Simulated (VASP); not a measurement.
# MgS: molecular dynamics with a thermostat

MgS, Fm-3m (no. 225), 8 atoms in the cell. PBE, molecular dynamics; PAW potentials S, Mg (PBE set).

Ensemble: NVT; Temperature set (K): 1000.

## Input

INCAR:
```
SYSTEM = MgS
ALGO     = Normal         ! electronic algorithm
ANDERSEN_PROB= 0.05         
EDIFF    = 1E-5           ! SCF threshold, eV
ENCUT    = 260            ! plane-wave cutoff, eV
GGA      = PE             ! functional
IBRION   = 0              ! ionic algorithm
ISIF     = 2              ! what is computed and relaxed
ISMEAR   = 0              ! smearing method
ISYM     = 0            
KPAR     = 2            
LASPH    = .TRUE.         ! aspherical terms in the spheres
LCHARG   = .FALSE.        ! write CHGCAR
LREAL    = Auto         
LWAVE    = .FALSE.        ! write WAVECAR
MDALGO   = 1            
NELM     = 60             ! most SCF steps
NELMIN   = 4            
NSW      = 80             ! ionic steps
POTIM    = 2.0            ! step
PREC     = Normal         ! precision mode
RANDOM_SEED= 42791 0 0    
SIGMA    = 0.05           ! smearing width, eV
TEBEG    = 1000         
TEEND    = 1000          
```

KPOINTS:
```
k-points
0
Monkhorst-Pack
  2 2 2
```

POSCAR:
```
MgS
1.0
    5.2033000000      0.0000000000      0.0000000000
    0.0000000000      5.2033000000      0.0000000000
    0.0000000000      0.0000000000      5.2033000000
S Mg
4 4
Direct
    0.5000000000      0.0000000000      0.0000000000
    0.5000000000      0.5000000000      0.5000000000
    0.0000000000      0.0000000000      0.5000000000
    0.0000000000      0.5000000000      0.0000000000
    0.0000000000      0.0000000000      0.0000000000
    0.0000000000      0.5000000000      0.5000000000
    0.5000000000      0.0000000000      0.5000000000
    0.5000000000      0.5000000000      0.0000000000
```

Commands:
```
cat potpaw_PBE.64/S/POTCAR potpaw_PBE.64/Mg/POTCAR > POTCAR
mpirun -np 2 vasp_std > vasp.out
```

## Result

- Mean temperature (K): 909
- Rise of the mean potential energy above the start (meV/atom): 72.6
- Electronic steps per ionic step after the first: 4.5

Course of the run:

| Time (fs) | Temperature (K) | Potential energy less the first (meV/atom) |
|---|---|---|
| 2 | 1000 | 0.0 |
| 14 | 818 | 20.6 |
| 26 | 447 | 65.4 |
| 38 | 833 | 72.3 |
| 50 | 830 | 73.2 |
| 62 | 587 | 90.9 |
| 74 | 428 | 92.6 |
| 88 | 691 | 74.5 |
| 100 | 897 | 62.5 |
| 112 | 1229 | 76.6 |
| 124 | 1271 | 93.5 |
| 136 | 1429 | 82.3 |
| 148 | 1460 | 80.1 |
| 160 | 1108 | 123.5 |

REPORT:
```
MDALGO =   1
         ANDERSEN_PROB =  0.05000000
               SCALING =       0
                 CNEXP =     9.000   14.000
           RANDOM_SEED =             42791                0                0

   original number of atomic DOF:         21
   number of independent constraints:      0
   number of active DOF:                  21

========================================
         MD step No.       1
========================================

  Atomic velocities initialized by STEP_tb

  >Energies
                    E_tot             E_pot             E_kin               EPS                ES
   e_b>   -0.32891402E+02   -0.33796228E+02    0.90482608E+00    0.00000000E+00    0.00000000E+00

  >Temperature
               T_sim     T_inst
   tmprt>   1000.000   1000.001

  >Thermostat, num. of collisions:                0

           RANDOM_SEED =             42791              102                0

[... steps left out ...]

========================================
         MD step No.      80
========================================

  >Energies
                    E_tot             E_pot             E_kin               EPS                ES
   e_b>   -0.31805733E+02   -0.32808324E+02    0.10025910E+01    0.00000000E+00    0.00000000E+00

  >Temperature
               T_sim     T_inst
   tmprt>   1000.000   1108.049

  >Thermostat, num. of collisions:                0

           RANDOM_SEED =             42791             5000                0
```

OSZICAR:
```
N       E                     dE             d eps       ncg     rms          rms(c)
DAV:   1     0.971749339574E+02    0.97175E+02   -0.85693E+03   168   0.718E+02
DAV:   2    -0.270955452580E+02   -0.12427E+03   -0.11525E+03   241   0.157E+02
DAV:   3    -0.353673206988E+02   -0.82718E+01   -0.82381E+01   203   0.463E+01
DAV:   4    -0.354729039150E+02   -0.10558E+00   -0.10554E+00   201   0.631E+00
DAV:   5    -0.354747705607E+02   -0.18666E-02   -0.18666E-02   198   0.781E-01    0.946E+00
DAV:   6    -0.339684153675E+02    0.15064E+01   -0.33136E+00   168   0.740E+00    0.763E+00
DAV:   7    -0.337943921305E+02    0.17402E+00   -0.94791E-01   188   0.407E+00    0.447E+00
DAV:   8    -0.337963005224E+02   -0.19084E-02   -0.49314E-02   188   0.135E+00    0.778E-01
DAV:   9    -0.337960129109E+02    0.28761E-03   -0.17761E-03   198   0.231E-01    0.129E-01
DAV:  10    -0.337962246271E+02   -0.21172E-03   -0.42151E-04   188   0.143E-01    0.254E-02
DAV:  11    -0.337962280989E+02   -0.34717E-05   -0.15560E-05   124   0.223E-02
      1 T=  1000. E= -.32891402E+02 F= -.33796228E+02 E0= -.33796228E+02  EK= 0.90483E+00 SP= 0.00E+00 SK= 0.00E+00
[... left out ...]
     77 T=  1189. E= -.31937680E+02 F= -.33013273E+02 E0= -.33013273E+02  EK= 0.10756E+01 SP= 0.00E+00 SK= 0.00E+00
     79 T=  1183. E= -.31805829E+02 F= -.32876143E+02 E0= -.32876143E+02  EK= 0.10703E+01 SP= 0.00E+00 SK= 0.00E+00
[... last step whole ...]
       N       E                     dE             d eps       ncg     rms          rms(c)
DAV:   1    -0.328082295980E+02    0.67917E-01   -0.37576E-04   294   0.239E+00    0.858E-02
DAV:   2    -0.328083241238E+02   -0.94526E-04   -0.98899E-04   178   0.194E-01    0.543E-02
DAV:   3    -0.328083235861E+02    0.53771E-06   -0.12842E-05   144   0.259E-02    0.352E-02
DAV:   4    -0.328083237280E+02   -0.14192E-06   -0.12049E-05   119   0.213E-02
     80 T=  1108. E= -.31805733E+02 F= -.32808324E+02 E0= -.32808324E+02  EK= 0.10026E+01 SP= 0.00E+00 SK= 0.00E+00
```

Limits: 160 fs of 8 atoms are too short for converged averages; the cell is only 5.2 Å across, so each atom moves in step with near copies of itself.

VASP 6.6.1 took 140 s on 2 cores (Intel Xeon Platinum 8375C @ 2.90GHz (Ice Lake)), a shared host.
